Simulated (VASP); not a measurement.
# SrTiO3 (Tausonite) (Pm-3m) in VASP: single point with LDA

Aim: the single point of SrTiO3 (Tausonite) with LDA.

All numbers are computed with VASP 6.6.1; they aren't measurements. Logs are shortened: lines on timing, memory, paths and dates and some standing lists are left out, and cuts for length are marked.

### Step 1. The cell of the first run

Symmetry: Pm-3m, No. 221, cubic system. The conventional cell has a = 3.827 Å, b = 3.827 Å, c = 3.827 Å, α = 90.00°, β = 90.00°, γ = 90.00°. Sr (site symmetry m-3m) is surrounded by 12 O at 2.71 Å. Ti (site symmetry m-3m) is surrounded by 6 O at 1.91 Å. O (site symmetry 4/mmm) is surrounded by 2 Ti at 1.91 Å.

### Step 2. Single point, LDA (hydrostatic strain -2%)

File INCAR:

```
SYSTEM = SrTiO3
PREC     = Accurate       ! precision mode
ENCUT    = 520            ! plane-wave cutoff, eV
EDIFF    = 1E-7           ! SCF threshold, eV
ISMEAR   = 0              ! smearing method
SIGMA    = 0.01           ! smearing width, eV
LREAL    = .FALSE.        ! projectors in reciprocal space
LASPH    = .TRUE.         ! aspherical terms in the spheres
NELM     = 100            ! most SCF steps
ALGO     = Normal         ! electronic algorithm
ISIF     = 2              ! what is computed and relaxed
LWAVE    = .FALSE.        ! write WAVECAR
LCHARG   = .TRUE.         ! write CHGCAR
LELF     = .TRUE.         ! ELF
LVHAR    = .TRUE.       
NBANDS   = 28             ! bands
LUSENCCL = .FALSE.
```

File KPOINTS:

```
Automatic mesh
0
G
  4 4 4
  0 0 0
```

File POSCAR:

```
SrTiO3
1.0
    3.8271744000      0.0000000000      0.0000000000
    0.0000000000      3.8271744000      0.0000000000
    0.0000000000      0.0000000000      3.8271744000
Sr Ti O
1 1 3
Direct
    0.5000000000      0.5000000000      0.5000000000
    0.0000000000      0.0000000000      0.0000000000
    0.5000000000      0.0000000000      0.0000000000
    0.0000000000      0.5000000000      0.0000000000
    0.0000000000      0.0000000000      0.5000000000
```

Potentials or basis: VASP PAW LDA potentials, release 64 (Sr_sv, Ti_sv, O).

On the command line:

```bash
cat potpaw_LDA.64/Sr_sv/POTCAR potpaw_LDA.64/Ti_sv/POTCAR potpaw_LDA.64/O/POTCAR > POTCAR
mpirun -np 1 vasp_std > vasp.out
```

OUTCAR:

```text
SYSTEM = SrTiO3
   PREC = Accurate
   ENCUT = 520
   EDIFF = 1E-7
   ISMEAR = 0
   LREAL = .FALSE.
   LASPH = .TRUE.
   NELM = 100
   ISIF = 2

 ion  position               nearest neighbor table
   1  0.500  0.500  0.500-   3 2.71   4 2.71   5 2.71   3 2.71   4 2.71   3 2.71   5 2.71   3 2.71
                             4 2.71   5 2.71   4 2.71   5 2.71   2 3.31   2 3.31   2 3.31   2 3.31
   2  0.000  0.000  0.000-   3 1.91   4 1.91   5 1.91   5 1.91   4 1.91   3 1.91   1 3.31   1 3.31
                             1 3.31   1 3.31   1 3.31   1 3.31   1 3.31   1 3.31
   3  0.500  0.000  0.000-   2 1.91   2 1.91   1 2.71   1 2.71   1 2.71   1 2.71
   4  0.000  0.500  0.000-   2 1.91   2 1.91   1 2.71   1 2.71   1 2.71   1 2.71
   5  0.000  0.000  0.500-   2 1.91   2 1.91   1 2.71   1 2.71   1 2.71   1 2.71

  LATTYP: Found a simple cubic cell.
 ALAT       =     3.8271744000

  Lattice vectors:

 A1 = (   3.8271744000,   0.0000000000,   0.0000000000)
 A2 = (   0.0000000000,   3.8271744000,   0.0000000000)
 A3 = (   0.0000000000,   0.0000000000,   3.8271744000)

Analysis of symmetry for initial positions (statically):
=====================================================================
 Subroutine PRICEL returns:
 Original cell was already a primitive cell.

 Routine SETGRP: Setting up the symmetry group for a
 simple cubic supercell.

 Subroutine GETGRP returns: Found 48 space group operations
 (whereof 48 operations were pure point group operations)
 out of a pool of 48 trial point group operations.

The static configuration has the point symmetry O_h .

Analysis of symmetry for dynamics (positions and initial velocities):
=====================================================================
 Subroutine PRICEL returns:
 Original cell was already a primitive cell.

 Routine SETGRP: Setting up the symmetry group for a
 simple cubic supercell.

 Subroutine GETGRP returns: Found 48 space group operations
 (whereof 48 operations were pure point group operations)
 out of a pool of 48 trial point group operations.

The dynamic configuration has the point symmetry O_h .

 Subroutine INISYM returns: Found 48 space group operations
 (whereof 48 operations are pure point group operations),
 and found     1 'primitive' translations

----------------------------------------------------------------------------------------

                                     Primitive cell

  volume of cell :      56.0576

  direct lattice vectors                    reciprocal lattice vectors
     3.827174400  0.000000000  0.000000000     0.261289373  0.000000000  0.000000000
     0.000000000  3.827174400  0.000000000     0.000000000  0.261289373  0.000000000
     0.000000000  0.000000000  3.827174400     0.000000000  0.000000000  0.261289373

  length of vectors
     3.827174400  3.827174400  3.827174400     0.261289373  0.261289373  0.261289373

  position of ions in fractional coordinates (direct lattice)
     0.500000000  0.500000000  0.500000000
     0.000000000  0.000000000  0.000000000
     0.500000000  0.000000000  0.000000000
     0.000000000  0.500000000  0.000000000
     0.000000000  0.000000000  0.500000000

  ion indices of the primitive-cell ions
   primitive index   ion index
                 1           1
                 2           2
                 3           3
                 4           4
                 5           5

----------------------------------------------------------------------------------------

 KPOINTS: Automatic mesh

Automatic generation of k-mesh.
 Grid dimensions read from file:
 generate k-points for:    4    4    4

 Generating k-lattice:

  Cartesian coordinates                     Fractional coordinates (reciprocal lattice)
     0.065322343  0.000000000  0.000000000     0.250000000  0.000000000  0.000000000
     0.000000000  0.065322343  0.000000000     0.000000000  0.250000000  0.000000000
     0.000000000  0.000000000  0.065322343     0.000000000  0.000000000  0.250000000

  Length of vectors
     0.065322343  0.065322343  0.065322343

  Shift w.r.t. Gamma in fractional coordinates (k-lattice)
     0.000000000  0.000000000  0.000000000

 Subroutine IBZKPT returns following result:
 ===========================================

 Found     10 irreducible k-points:

 Following reciprocal coordinates:
            Coordinates               Weight
  0.000000  0.000000  0.000000      1.000000
  0.250000  0.000000  0.000000      6.000000
  0.500000  0.000000  0.000000      3.000000
  0.250000  0.250000  0.000000     12.000000
  0.500000  0.250000  0.000000     12.000000
  0.500000  0.500000  0.000000      3.000000
  0.250000  0.250000  0.250000      8.000000
  0.500000  0.250000  0.250000     12.000000
  0.500000  0.500000  0.250000      6.000000
  0.500000  0.500000  0.500000      1.000000
   k-points           NKPTS =     10   k-points in BZ     NKDIM =     10   number of bands    NBANDS=     28
   number of dos      NEDOS =    301   number of ions     NIONS =      5
   total plane-waves  NPLWV =  21952
   dimension x,y,z NGX =    28 NGY =   28 NGZ =   28
   dimension x,y,z NGXF=    56 NGYF=   56 NGZF=   56
   ions per type =               1   1   3
   NGX,Y,Z   is equivalent  to a cutoff of  12.16, 12.16, 12.16 a.u.
   NGXF,Y,Z  is equivalent  to a cutoff of  24.33, 24.33, 24.33 a.u.
 SYSTEM =  SrTiO3
   PREC   = accura    normal or accurate (medium, high low for compatibility)
   ISTART =      0    job   : 0-new  1-cont  2-samecut
   ICHARG =      2    charge: 1-file 2-atom 10-const
   ISPIN  =      1    spin polarized calculation?
   LNONCOLLINEAR =      F non collinear calculations
   LSORBIT =      F    spin-orbit coupling
   LASPH  =      T    aspherical Exc in radial PAW
   ENCUT  =  520.0 eV  38.22 Ry    6.18 a.u.   7.12  7.12  7.12*2*pi/ulx,y,z
   NELM   =    100;   NELMIN=  2; NELMDL= -5     # of ELM steps
   EDIFF  = 0.1E-06   stopping-criterion for ELM
   LREAL  =      F    real-space projection
   EDIFFG = 0.1E-05   stopping-criterion for IOM
   NSW    =      0    number of steps for IOM
   IBRION =     -1    ionic relax: 0-MD 1-quasi-New 2-CG
   NFREE  =      0    steps in history (QN), initial steepest desc. (CG)
   ISIF   =      2    stress and relaxation
   ISYM   =      2    0-nonsym 1-usesym 2-fastsym
   POTIM  = 0.5000    time-step for ionic-motion
   TEBEG  =    0.0;   TEEND  =   0.0 temperature during run
   PSTRESS=    0.0 pullay stress
   NELECT =      40.0000    total number of electrons
   NUPDOWN=      -1.0000    fix difference up-down
   EMIN   =  10.00;   EMAX   =-10.00  energy-range for DOS
   EFERMI =   0.00;   METHOD = LEGACY
   ISMEAR =     0;   SIGMA  =   0.01  broadening in eV -4-tet -1-fermi 0-gaus
   EFERMI_NEDOS =   21; number of points for ismear=-14 and -15
   IALGO  =     38    algorithm
   IMIX   =      4    mixing-type and parameters
     AMIX     =   0.40;   BMIX     =  1.00
     AMIX_MAG =   1.60;   BMIX_MAG =  1.00
  volume/ion in A,a.u.               =      11.21        75.66
  Fermi-wavevector in a.u.,A,eV,Ry     =   1.462907  2.764492 29.117767  2.140095
  Thomas-Fermi vector in A             =   2.579064
   LORBIT       =      0    0 simple, 1 ext, 2 COOP (PROOUT), +10 PAW based schemes
   GGA     = CA    functional components
   LHFCALC =     F    Hartree Fock is set to
   AEXX    =    0.0000 exact exchange contribution
   IVDW    =     0    specifies the selected vdW correction
   LEPSILON=     F    determine dielectric tensor
   LRPA    =     F    only Hartree local field effects (RPA)
 non-spin polarized calculation
 Gauss-broadening in eV      SIGMA  =   0.01
  energy-cutoff  :      520.00
  volume of cell :       56.06
 maximum number of plane-waves:      1528
   NGX = 15   NGY = 15   NGZ = 15

 number of electron      39.9999994 magnetization

 Free energy of the ion-electron system (eV)
  ---------------------------------------------------
  ext. energy  EPLUGINS =         0.00000000
  ---------------------------------------------------
  free energy    TOTEN  =       -44.13011156 eV

  energy without entropy =      -44.13011156  energy(sigma->0) =      -44.13011156

 E-fermi :   4.5003     XC(G=0): -12.1122

 val. band max:        4.4008454593   @ k =   0.5000   0.5000   0.5000
 cond. band min:       6.2301292616   @ k =   0.0000   0.0000   0.0000
 fundamental gap:      1.8292838022
 Fermi energy:         4.5002950100

 k-point     1 :       0.0000    0.0000    0.0000
  band No.  band energies     occupation
      1     -51.1087      2.00000
      2     -27.9264      2.00000
      3     -27.8046      2.00000
      4     -27.8046      2.00000
      5     -27.8046      2.00000
      6     -12.9529      2.00000
[... 20 lines left out ...]
     27       9.7026      0.00000
     28      10.9459      0.00000

 k-point     2 :       0.2500    0.0000    0.0000
  band No.  band energies     occupation
      1     -51.1076      2.00000
      2     -27.9944      2.00000
      3     -27.8025      2.00000
      4     -27.8025      2.00000
      5     -27.7676      2.00000
      6     -13.0709      2.00000
[... 20 lines left out ...]
     27      10.8010      0.00000
     28      12.3625      0.00000

 k-point     3 :       0.5000    0.0000    0.0000
  band No.  band energies     occupation
      1     -51.1064      2.00000
      2     -28.0508      2.00000
      3     -27.8003      2.00000
      4     -27.8003      2.00000
      5     -27.7413      2.00000
      6     -13.2795      2.00000
[... 20 lines left out ...]
     27      11.9795      0.00000
     28      12.5106      0.00000

 k-point     4 :       0.2500    0.2500    0.0000
  band No.  band energies     occupation
      1     -51.1064      2.00000
      2     -27.9845      2.00000
      3     -27.8519      2.00000
      4     -27.8003      2.00000
      5     -27.7602      2.00000
      6     -12.9059      2.00000
[... 20 lines left out ...]
     27      11.7422      0.00000
     28      12.6912      0.00000

 k-point     5 :       0.5000    0.2500    0.0000
  band No.  band energies     occupation
      1     -51.1052      2.00000
      2     -27.9991      2.00000
      3     -27.8499      2.00000
      4     -27.7982      2.00000
      5     -27.7788      2.00000
      6     -12.9031      2.00000
[... 20 lines left out ...]
     27      13.0219      0.00000
     28      13.1309      0.00000

 k-point     6 :       0.5000    0.5000    0.0000
  band No.  band energies     occupation
      1     -51.1041      2.00000
      2     -27.8987      2.00000
      3     -27.8987      2.00000
      4     -27.8649      2.00000
      5     -27.7962      2.00000
      6     -12.2590      2.00000
[... 20 lines left out ...]
     27      13.4937      0.00000
     28      14.3008      0.00000

 k-point     7 :       0.2500    0.2500    0.2500
  band No.  band energies     occupation
      1     -51.1052      2.00000
      2     -27.9613      2.00000
      3     -27.8493      2.00000
      4     -27.8493      2.00000
      5     -27.7677      2.00000
      6     -12.6565      2.00000
[... 20 lines left out ...]
     27      12.0347      0.00000
     28      12.3442      0.00000

 k-point     8 :       0.5000    0.2500    0.2500
  band No.  band energies     occupation
      1     -51.1041      2.00000
      2     -27.9608      2.00000
      3     -27.8480      2.00000
      4     -27.8468      2.00000
      5     -27.8021      2.00000
      6     -12.5272      2.00000
[... 20 lines left out ...]
     27      12.9018      0.00000
     28      12.9443      0.00000

 k-point     9 :       0.5000    0.5000    0.2500
  band No.  band energies     occupation
      1     -51.1029      2.00000
      2     -27.8959      2.00000
      3     -27.8959      2.00000
      4     -27.8519      2.00000
      5     -27.8449      2.00000
      6     -11.8474      2.00000
[... 20 lines left out ...]
     27      12.6921      0.00000
     28      13.4303      0.00000

 k-point    10 :       0.5000    0.5000    0.5000
  band No.  band energies     occupation
      1     -51.1018      2.00000
      2     -27.8930      2.00000
      3     -27.8930      2.00000
      4     -27.8930      2.00000
      5     -27.8388      2.00000
      6     -11.3884      2.00000
[... 20 lines left out ...]
     27      13.4947      0.00000
     28      13.4947      0.00000

------------------------ aborting loop because EDIFF is reached ----------------------------------------

  FORCE on cell =-STRESS in cart. coord.  units (eV):
  Direction    XX          YY          ZZ          XY          YZ          ZX
  --------------------------------------------------------------------------------------
  -------------------------------------------------------------------------------------
  Total        2.0008095      2.0008095      2.0008095     -0.0000000      0.0000000     -0.0000000
  in kB       57.1849269     57.1849269     57.1849269     -0.0000000      0.0000000     -0.0000000
  external PRESSURE =      57.1849269 kB  Pullay stress =       0.0000000 kB

 VOLUME and BASIS-vectors are now :
 -----------------------------------------------------------------------------
  energy-cutoff  :      520.00
  volume of cell :       56.06
      direct lattice vectors                 reciprocal lattice vectors
     3.827174400  0.000000000  0.000000000     0.261289373  0.000000000  0.000000000
     0.000000000  3.827174400  0.000000000     0.000000000  0.261289373  0.000000000
     0.000000000  0.000000000  3.827174400     0.000000000  0.000000000  0.261289373

 POSITION                                       TOTAL-FORCE (eV/Angst)
 -----------------------------------------------------------------------------------
      1.91359      1.91359      1.91359         0.000000      0.000000      0.000000
      0.00000      0.00000      0.00000         0.000000      0.000000      0.000000
      1.91359      0.00000      0.00000         0.000000      0.000000      0.000000
      0.00000      1.91359      0.00000         0.000000      0.000000      0.000000
      0.00000      0.00000      1.91359         0.000000      0.000000      0.000000
 -----------------------------------------------------------------------------------
    total drift:                                0.000000      0.000000     -0.000000

  FREE ENERGIE OF THE ION-ELECTRON SYSTEM (eV)
  ---------------------------------------------------
  free  energy   TOTEN  =       -44.1301115567 eV

  energy  without entropy=      -44.1301115567  energy(sigma->0) =      -44.13011156
```

Wall time 24 s (1 × NVIDIA H100 80GB with 1 thread of Intel Xeon Platinum 8481C at 2.70GHz (Sapphire Rapids), shared host); peak memory 1.2 GiB.

Results:

- Free energy: -44.1301 eV
- Pressure: 5.7 GPa
- Band gap on the k mesh: 1.83 eV, indirect (least direct gap 2.15 eV)

Levels at points of the mesh, in eV from the valence-band top:
```tsv
k point	band 18	band 19	band 20	band 21	band 22	band 23
(0.00, 0.00, 0.00)	-0.32	-0.32	-0.32	1.83	1.83	1.83
(0.50, 0.00, 0.00)	-2.25	-0.72	-0.72	2.04	4.04	4.04
(0.50, 0.50, 0.00)	-1.64	-1.64	-0.11	4.05	4.05	4.51
(0.50, 0.50, 0.50)	0.00	0.00	0.00	4.80	4.80	4.80
```

A k mesh can miss the band edges.
